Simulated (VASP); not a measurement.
# Which magnetic order does Mn2Ga2S5 take?, part 2 of 3

Is Mn2Ga2S5 a ferromagnet or an antiferromagnet at this level? The start is a computed cell from the Materials Project.

VASP 6.6.1, plane waves and PAW; the level of theory is named at each step.

Still holding for the runs below: The magnetic state follows from one typed start and may not be the lowest.

So far, largest spin moment in the PAW sphere (μB): step 2 (magnetic order, 9 atoms, start order ferro) 4.55.

### Step 3. Magnetic order, 9 atoms, start order antiferro

This step: PBE, DFT+U (Mn d 4 eV), spin-polarised, from moments of both signs; plane waves and PAW (Mn_pv, Ga_d, S) (VASP 6.6.1).

Contents of INCAR:

```
SYSTEM = Mn2Ga2S5
PREC = Normal
ENCUT = 350
EDIFF = 1E-06
NELM = 150
ISMEAR = -1
SIGMA = 0.02
LREAL = .FALSE.
ALGO = Normal
GGA = PE
NBANDS = 50
ISPIN = 2
MAGMOM = 4.5 -4.5 0 0 0 0 0 0 0
LDAU = .TRUE.
LDAUTYPE = 2
LDAUL = 2 -1 -1
LDAUU = 4 0 0
LDAUJ = 0 0 0
LDAUPRINT = 1
LASPH = .TRUE.
LMAXMIX = 4
LORBIT = 11
LWAVE = .FALSE.
LCHARG = .TRUE.
KPAR = 4
AMIX = 0.2
BMIX = 1E-04
AMIX_MAG = 0.8
BMIX_MAG = 1E-04
```

Contents of POSCAR:

```
Mn2Ga2S5
1.0
    3.7279544901      0.0000000000      0.0000000000
   -1.8639772451      3.2285032926      0.0000000000
    0.0000000000      0.0000000000     15.3334560000
Mn Ga S
2 2 5
Direct
    0.3333333300      0.6666666700      0.4018990000
    0.6666666700      0.3333333300      0.5981010000
    0.3333333300      0.6666666700      0.8286040000
    0.6666666700      0.3333333300      0.1713960000
    0.0000000000      0.0000000000      0.5000000000
    0.3333333300      0.6666666700      0.6831100000
    0.6666666700      0.3333333300      0.3168900000
    0.3333333300      0.6666666700      0.1058920000
    0.6666666700      0.3333333300      0.8941080000
```

Contents of KPOINTS:

```
Automatic mesh
0
Gamma
8 8 2
0 0 0
```

Potentials, in the order of the species: Mn_pv, Ga_d and S (PBE family, release 64).

Command:

```console
> mpirun -np 4 vasp_std
```

Log:

```text
[... set-up lines as in an earlier step ...]
 entering main loop
       N       E                     dE             d eps       ncg     rms          rms(c)
DAV:   1     0.775288608976E+03    0.77529E+03   -0.32695E+04  4734   0.164E+03
DAV:   2     0.788568372946E+02   -0.69643E+03   -0.66323E+03  4194   0.503E+02
DAV:   3    -0.396698955412E+02   -0.11853E+03   -0.11484E+03  5096   0.166E+02
DAV:   4    -0.475286180070E+02   -0.78587E+01   -0.77887E+01  4820   0.455E+01
DAV:   5    -0.478512005300E+02   -0.32258E+00   -0.32192E+00  5376   0.914E+00    0.196E+01
DAV:   6    -0.478014320966E+02    0.49768E-01   -0.78692E+00  5224   0.263E+01    0.174E+01
DAV:   7    -0.475445892270E+02    0.25684E+00   -0.34858E+00  5446   0.155E+01    0.142E+01
DAV:   8    -0.475495990071E+02   -0.50098E-02   -0.15824E+00  4896   0.833E+00    0.933E+00
DAV:   9    -0.475565293508E+02   -0.69303E-02   -0.75909E-01  4974   0.772E+00    0.525E+00
DAV:  10    -0.475539133031E+02    0.26160E-02   -0.16975E-01  4762   0.372E+00    0.266E+00
DAV:  11    -0.475504643143E+02    0.34490E-02   -0.49387E-02  5448   0.214E+00    0.887E-01
DAV:  12    -0.475388344662E+02    0.11630E-01   -0.43979E-02  5630   0.160E+00    0.472E-01
DAV:  13    -0.475392365813E+02   -0.40212E-03   -0.23855E-02  4726   0.877E-01    0.272E-01
DAV:  14    -0.475393335109E+02   -0.96930E-04   -0.15782E-03  5052   0.270E-01    0.233E-01
DAV:  15    -0.475394234340E+02   -0.89923E-04   -0.53808E-04  5544   0.146E-01    0.152E-01
DAV:  16    -0.475394293626E+02   -0.59286E-05   -0.26416E-04  5196   0.115E-01    0.584E-02
DAV:  17    -0.475394349885E+02   -0.56259E-05   -0.89258E-05  4840   0.539E-02    0.193E-02
DAV:  18    -0.475394355130E+02   -0.52444E-06   -0.17264E-05  4332   0.216E-02    0.185E-02
DAV:  19    -0.475394360716E+02   -0.55867E-06   -0.18299E-06  3306   0.717E-03
   1 F= -.47539436E+02 E0= -.47539436E+02  d E =-.116899E-06  mag=    -0.0000
```

Run time: 35 s. Hardware: 4 MPI ranks of Intel Xeon 6975P-C (Granite Rapids), shared host; peak memory 1.1 GiB; 2.2 min of CPU time.

OUTCAR, selected parts (step 3):

```text
The static configuration has the point symmetry D_3d.

 Found     20 irreducible k-points:

   NELECT =      82.0000    total number of electrons

atom =   1  type =  1  l = 2

 onsite density matrix

spin component  1

  0.9352  0.0000  0.0000  0.0100 -0.0000
  0.0000  0.9466  0.0000 -0.0000  0.0100
  0.0000  0.0000  0.9275  0.0000  0.0000
  0.0100 -0.0000  0.0000  0.9466 -0.0000
 -0.0000  0.0100  0.0000 -0.0000  0.9352

spin component  2

  0.0429  0.0000  0.0000  0.0368  0.0000
  0.0000  0.0671  0.0000 -0.0000  0.0368
  0.0000  0.0000  0.0129  0.0000  0.0000
  0.0368 -0.0000  0.0000  0.0671 -0.0000
  0.0000  0.0368  0.0000 -0.0000  0.0429

 occupancies and eigenvectors

  o =  0.0129  v =  0.0000  0.0000  0.0000  0.0000  0.0000 -0.0000  0.0000  1.0000  0.0000 -0.0000      0.0000  0.0000  0.0000  0.0000  0.0000  0.0000  0.0000  0.0000  0.0000  0.0000
  o =  0.0162  v =  0.0000  0.0000  0.0000  0.0000  0.0000 -0.6750  0.3242 -0.0000  0.4889 -0.4475      0.0000  0.0000  0.0000  0.0000  0.0000  0.0000  0.0000  0.0000  0.0000  0.0000
  o =  0.0162  v =  0.0000  0.0000  0.0000  0.0000  0.0000  0.4475  0.4889  0.0000 -0.3242 -0.6750      0.0000  0.0000  0.0000  0.0000  0.0000  0.0000  0.0000  0.0000  0.0000  0.0000
  o =  0.0938  v =  0.0000  0.0000  0.0000  0.0000  0.0000 -0.4889 -0.4476 -0.0000 -0.6749 -0.3242      0.0000  0.0000  0.0000  0.0000  0.0000  0.0000  0.0000  0.0000  0.0000  0.0000
  o =  0.0938  v =  0.0000  0.0000  0.0000  0.0000  0.0000  0.3242 -0.6749  0.0000  0.4476 -0.4889      0.0000  0.0000  0.0000  0.0000  0.0000  0.0000  0.0000  0.0000  0.0000  0.0000
  o =  0.9275  v = -0.0000  0.0000  1.0000  0.0000 -0.0000  0.0000  0.0000  0.0000  0.0000  0.0000      0.0000  0.0000  0.0000  0.0000  0.0000  0.0000  0.0000  0.0000  0.0000  0.0000
  o =  0.9294  v = -0.7205  0.2778 -0.0000  0.4190 -0.4777  0.0000  0.0000  0.0000  0.0000  0.0000      0.0000  0.0000  0.0000  0.0000  0.0000  0.0000  0.0000  0.0000  0.0000  0.0000
  o =  0.9294  v =  0.4777  0.4190  0.0000 -0.2778 -0.7205  0.0000  0.0000  0.0000  0.0000  0.0000      0.0000  0.0000  0.0000  0.0000  0.0000  0.0000  0.0000  0.0000  0.0000  0.0000
  o =  0.9525  v = -0.4190 -0.4777 -0.0000 -0.7205 -0.2778  0.0000  0.0000  0.0000  0.0000  0.0000      0.0000  0.0000  0.0000  0.0000  0.0000  0.0000  0.0000  0.0000  0.0000  0.0000
  o =  0.9525  v =  0.2778 -0.7205  0.0000  0.4777 -0.4190  0.0000  0.0000  0.0000  0.0000  0.0000      0.0000  0.0000  0.0000  0.0000  0.0000  0.0000  0.0000  0.0000  0.0000  0.0000

atom =   2  type =  1  l = 2

 onsite density matrix

spin component  1

spin component  2

 occupancies and eigenvectors

  o =  0.0129  v = -0.0000  0.0000  1.0000  0.0000 -0.0000  0.0000  0.0000  0.0000  0.0000  0.0000      0.0000  0.0000  0.0000  0.0000  0.0000  0.0000  0.0000  0.0000  0.0000  0.0000
  o =  0.0162  v = -0.6752  0.3239 -0.0000  0.4891 -0.4471  0.0000  0.0000  0.0000  0.0000  0.0000      0.0000  0.0000  0.0000  0.0000  0.0000  0.0000  0.0000  0.0000  0.0000  0.0000
  o =  0.0162  v =  0.4471  0.4891  0.0000 -0.3239 -0.6752  0.0000  0.0000  0.0000  0.0000  0.0000      0.0000  0.0000  0.0000  0.0000  0.0000  0.0000  0.0000  0.0000  0.0000  0.0000
  o =  0.0938  v = -0.4889 -0.4475 -0.0000 -0.6750 -0.3242  0.0000  0.0000  0.0000  0.0000  0.0000      0.0000  0.0000  0.0000  0.0000  0.0000  0.0000  0.0000  0.0000  0.0000  0.0000
  o =  0.0938  v =  0.3242 -0.6750  0.0000  0.4475 -0.4889  0.0000  0.0000  0.0000  0.0000  0.0000      0.0000  0.0000  0.0000  0.0000  0.0000  0.0000  0.0000  0.0000  0.0000  0.0000
  o =  0.9275  v =  0.0000  0.0000  0.0000  0.0000  0.0000 -0.0000  0.0000  1.0000  0.0000 -0.0000      0.0000  0.0000  0.0000  0.0000  0.0000  0.0000  0.0000  0.0000  0.0000  0.0000
  o =  0.9294  v =  0.0000  0.0000  0.0000  0.0000  0.0000 -0.7205  0.2778 -0.0000  0.4190 -0.4777      0.0000  0.0000  0.0000  0.0000  0.0000  0.0000  0.0000  0.0000  0.0000  0.0000
  o =  0.9294  v =  0.0000  0.0000  0.0000  0.0000  0.0000  0.4777  0.4190  0.0000 -0.2778 -0.7205      0.0000  0.0000  0.0000  0.0000  0.0000  0.0000  0.0000  0.0000  0.0000  0.0000
  o =  0.9525  v =  0.0000  0.0000  0.0000  0.0000  0.0000 -0.4190 -0.4777 -0.0000 -0.7205 -0.2778      0.0000  0.0000  0.0000  0.0000  0.0000  0.0000  0.0000  0.0000  0.0000  0.0000
  o =  0.9525  v =  0.0000  0.0000  0.0000  0.0000  0.0000  0.2778 -0.7205  0.0000  0.4777 -0.4190      0.0000  0.0000  0.0000  0.0000  0.0000  0.0000  0.0000  0.0000  0.0000  0.0000

 E-fermi :   4.8705

 spin component 1
 k-point     1 :       0.0000    0.0000    0.0000
  band No.  band energies     occupation
    ...
     37       3.2701      1.00000
     38       3.8502      1.00000
     39       3.8502      1.00000
     40       4.6192      1.00000
     41       4.6192      1.00000
     42       5.0934      0.00001
     43       5.6056      0.00000
     44       7.8142      0.00000
     45       7.8880      0.00000
     46       7.8880      0.00000
    ...

 k-point     2 :       0.1250    0.0000    0.0000
  band No.  band energies     occupation
    ...
     37       3.1936      1.00000
     38       3.3110      1.00000
     39       3.6765      1.00000
     40       4.0973      1.00000
     41       4.5291      1.00000
     42       5.8845      0.00000
     43       6.2322      0.00000
     44       7.7193      0.00000
     45       7.9596      0.00000
     46       8.0771      0.00000
    ...

 k-point     3 :       0.2500    0.0000    0.0000
  band No.  band energies     occupation
    ...
     37       2.7928      1.00000
     38       2.8582      1.00000
     39       3.2516      1.00000
     40       3.6411      1.00000
     41       4.3872      1.00000
     42       6.3323      0.00000
     43       6.4280      0.00000
     44       7.3133      0.00000
     45       7.8203      0.00000
     46       8.0833      0.00000
    ...

 k-point     4 :       0.3750   -0.0000    0.0000
  band No.  band energies     occupation
    ...
     37       2.3358      1.00000
     38       2.5489      1.00000
     39       2.8948      1.00000
     40       3.6023      1.00000
     41       4.3000      1.00000
     42       5.9224      0.00000
     43       6.2057      0.00000
     44       6.9589      0.00000
     45       7.4172      0.00000
     46       7.8784      0.00000
    ...

  Total        1.7877463      1.7877463      1.0078989     -0.0000000      0.0000000     -0.0000000
  in kB       15.5204599     15.5204599      8.7501533     -0.0000000      0.0000000     -0.0000000
  external PRESSURE =      13.2636910 kB  Pullay stress =       0.0000000 kB

 POSITION                                       TOTAL-FORCE (eV/Angst)
 -----------------------------------------------------------------------------------
     -0.00000      2.15234      6.16250         0.000000     -0.000000      0.189392
      1.86398      1.07617      9.17096        -0.000000     -0.000000     -0.189392
     -0.00000      2.15234     12.70536         0.000000      0.000000     -0.281130
      1.86398      1.07617      2.62809        -0.000000     -0.000000      0.281130
      0.00000      0.00000      7.66673         0.000000     -0.000000      0.000000
     -0.00000      2.15234     10.47444        -0.000000      0.000000      0.600423
      1.86398      1.07617      4.85902         0.000000      0.000000     -0.600423
     -0.00000      2.15234      1.62369        -0.000000     -0.000000      0.020214
      1.86398      1.07617     13.70977         0.000000     -0.000000     -0.020214
 -----------------------------------------------------------------------------------
    total drift:                                0.000000     -0.000000      0.000000

  FREE ENERGIE OF THE ION-ELECTRON SYSTEM (eV)
  ---------------------------------------------------
  free  energy   TOTEN  =       -47.5394360716 eV

  energy  without entropy=      -47.5394359547  energy(sigma->0) =      -47.53943601

 total charge
# of ion       s       p       d       tot
------------------------------------------
    1        0.225   6.183   4.906  11.314
    2        0.225   6.183   4.906  11.314
    3        0.827   0.723  10.043  11.592
    4        0.827   0.723  10.043  11.592
    5        1.324   2.443   0.000   3.767
    6        1.327   2.450   0.000   3.776
    7        1.327   2.450   0.000   3.776
    8        1.344   2.364   0.000   3.707
    9        1.344   2.364   0.000   3.707
--------------------------------------------------
tot          8.768  25.881  29.897  64.546

 magnetization (x)
# of ion       s       p       d       tot
------------------------------------------
    1        0.031   0.027   4.449   4.507
    2       -0.031  -0.027  -4.449  -4.507
    3       -0.008  -0.008  -0.002  -0.018
    4        0.008   0.008   0.002   0.018
    5        0.000   0.000   0.000   0.000
    6       -0.012  -0.016   0.000  -0.029
    7        0.012   0.016   0.000   0.029
    8        0.001   0.012   0.000   0.013
    9       -0.001  -0.012   0.000  -0.013
--------------------------------------------------
tot          0.000   0.000   0.000   0.000

[... 8 parts as in an earlier step ...]

[... 4 further parts left out ...]
```

Numbers from this step:

```yaml
electronic_cycles: 19
free_energy_toten: -47.54 eV
fermi_energy: 4.870 eV
gap_on_the_k_mesh: 0.4740 eV
least_direct_gap_on_the_k_mesh: 0.4742 eV
```

Spin moment in the PAW sphere by atom:

```csv
atom,spin moment in the PAW sphere (μB)
Mn1,4.51
Mn2,-4.51
Ga3,-0.02
Ga4,0.02
S5,0.00
S6,-0.03
S7,0.03
S8,0.01
S9,-0.01
```

Force by atom:

```csv
atom,x (eV/Å),y (eV/Å),z (eV/Å),size
Mn1,0.000,0.000,0.189,0.189
Mn2,0.000,0.000,-0.189,0.189
Ga3,0.000,0.000,-0.281,0.281
Ga4,0.000,0.000,0.281,0.281
S5,0.000,0.000,0.000,0.000
S6,0.000,0.000,0.600,0.600
S7,0.000,0.000,-0.600,0.600
S8,0.000,0.000,0.020,0.020
S9,0.000,0.000,-0.020,0.020
```

Spin density in the ac plane at fractional y = 0.333, with atoms of Mn and Ga and S within 0.2 Å of it.

Ten even steps from '_' (-5.9 e/Å³) to '@' (0.1 e/Å³), each cell a mean:
```
@@@@@@@@@@@@@@@@@@@@@@@@@@@@
@@@@@@@@@@@@@@@@@@@@@@@@@@@@
@@@@@@@@@@@@@@@@@@@@@@@@@@@@
@@@@@@@@@@@@@@@@@@@@@@@@@@@@
@@@@@@@@@@@@@@@@@@@@@@@@@@@@
@@@@@@@@@@@@@@@@@@@@@@@@@@@@
@@@@@@@@@@@@@@@@@@@@@@@@@@@@
@@@@@@@@@@@@@@@@@@@@@@@@@@@@
@@@@@@@@@@@@@@@@%%####%%@@@@
@@@@@@@@@@@@@@##--__..**%%@@
@@@@@@@@@@@@@@@@%%####%%@@@@
@@@@@@@@@@@@@@@@@@@@@@@@@@@@
@@@@@@@@@@@@@@@@@@@@@@@@@@@@
@@@@@@@@@@@@@@@@@@@@@@@@@@@@
@@@@@@@@@@@@@@@@@@@@@@@@@@@@
@@@@@@@@@@@@@@@@@@@@@@@@@@@@
@@@@@@@@@@@@@@@@@@@@@@@@@@@@
@@@@@@@@@@@@@@@@@@@@@@@@@@@@
@@@@@@@@@@@@@@@@@@@@@@@@@@@@
@@@@@@@@@@@@@@@@@@@@@@@@@@@@
@@@@@@@@@@@@@@@@@@@@@@@@@@@@
@@@@@@@@@@@@@@@@@@@@@@@@@@@@
@@@@@@@@@@@@@@@@@@@@@@@@@@@@
@@@@@@@@@@@@@@@@@@@@@@@@@@@@
```
Columns run along a (3.7 Å), rows up along c (15.3 Å). Atoms in or near the plane, at fractional coordinates: Mn at (0.67, 0.60), Ga at (0.67, 0.17), S at (0.67, 0.32), S at (0.67, 0.89).

Valence density in the ac plane at fractional y = 0.333, with atoms of Mn and Ga and S within 0.2 Å of it. It is the smooth field of the valence electrons, not physical close to the nuclei.

Ten steps, logarithmic in the rise over the least value, from '_' (0 e/Å³) to '@' (15 e/Å³), each cell a mean:
```
____________....::::::....__
..________..----========--::
::........::--==--::--====--
::........::----======----::
............................
__......____________________
............______________..
::::::::::..................
....::......::==**##**++--::
............--##@@@@@@%%++::
............::==**##**++::..
::::::::::..................
::::::::::....____________..
....::::....______________..
..............::::::::::....
..........::--==========--::
....____..::--====::--====--
..________..::--======--::::
__________..::--++++++==::..
............==**%%@@@@##++::
::::::::::::--++##%%##**--::
::::::::::........::........
..........__________________
____________________________
```
Columns run along a (3.7 Å), rows up along c (15.3 Å). Atoms in or near the plane, at fractional coordinates: Mn at (0.67, 0.60), Ga at (0.67, 0.17), S at (0.67, 0.32), S at (0.67, 0.89).

The largest moment at the end is 4.51 μB, and the moments of the cell sum to 0.00 μB.

(Part 2 of 3 ends here.)

[Lines on the potential files, build, host, timing and source positions are cut from VASP's logs without a mark.]

[Logs are printed without paths, hosts, clocks, repeated set-up lines and the standing remarks that a program may print on its own settings, such as how far it seeks lower states.]

[Hosts, paths, dates, database ids (printed as entryN), source tags and the programs' standing remarks are cut or masked in the printed files.]

[Runs that stopped without an error message from VASP are left out.]

[In band tables of VASP the shares of atoms and orbitals are scaled to a sum of 1 inside the atoms' spheres.]
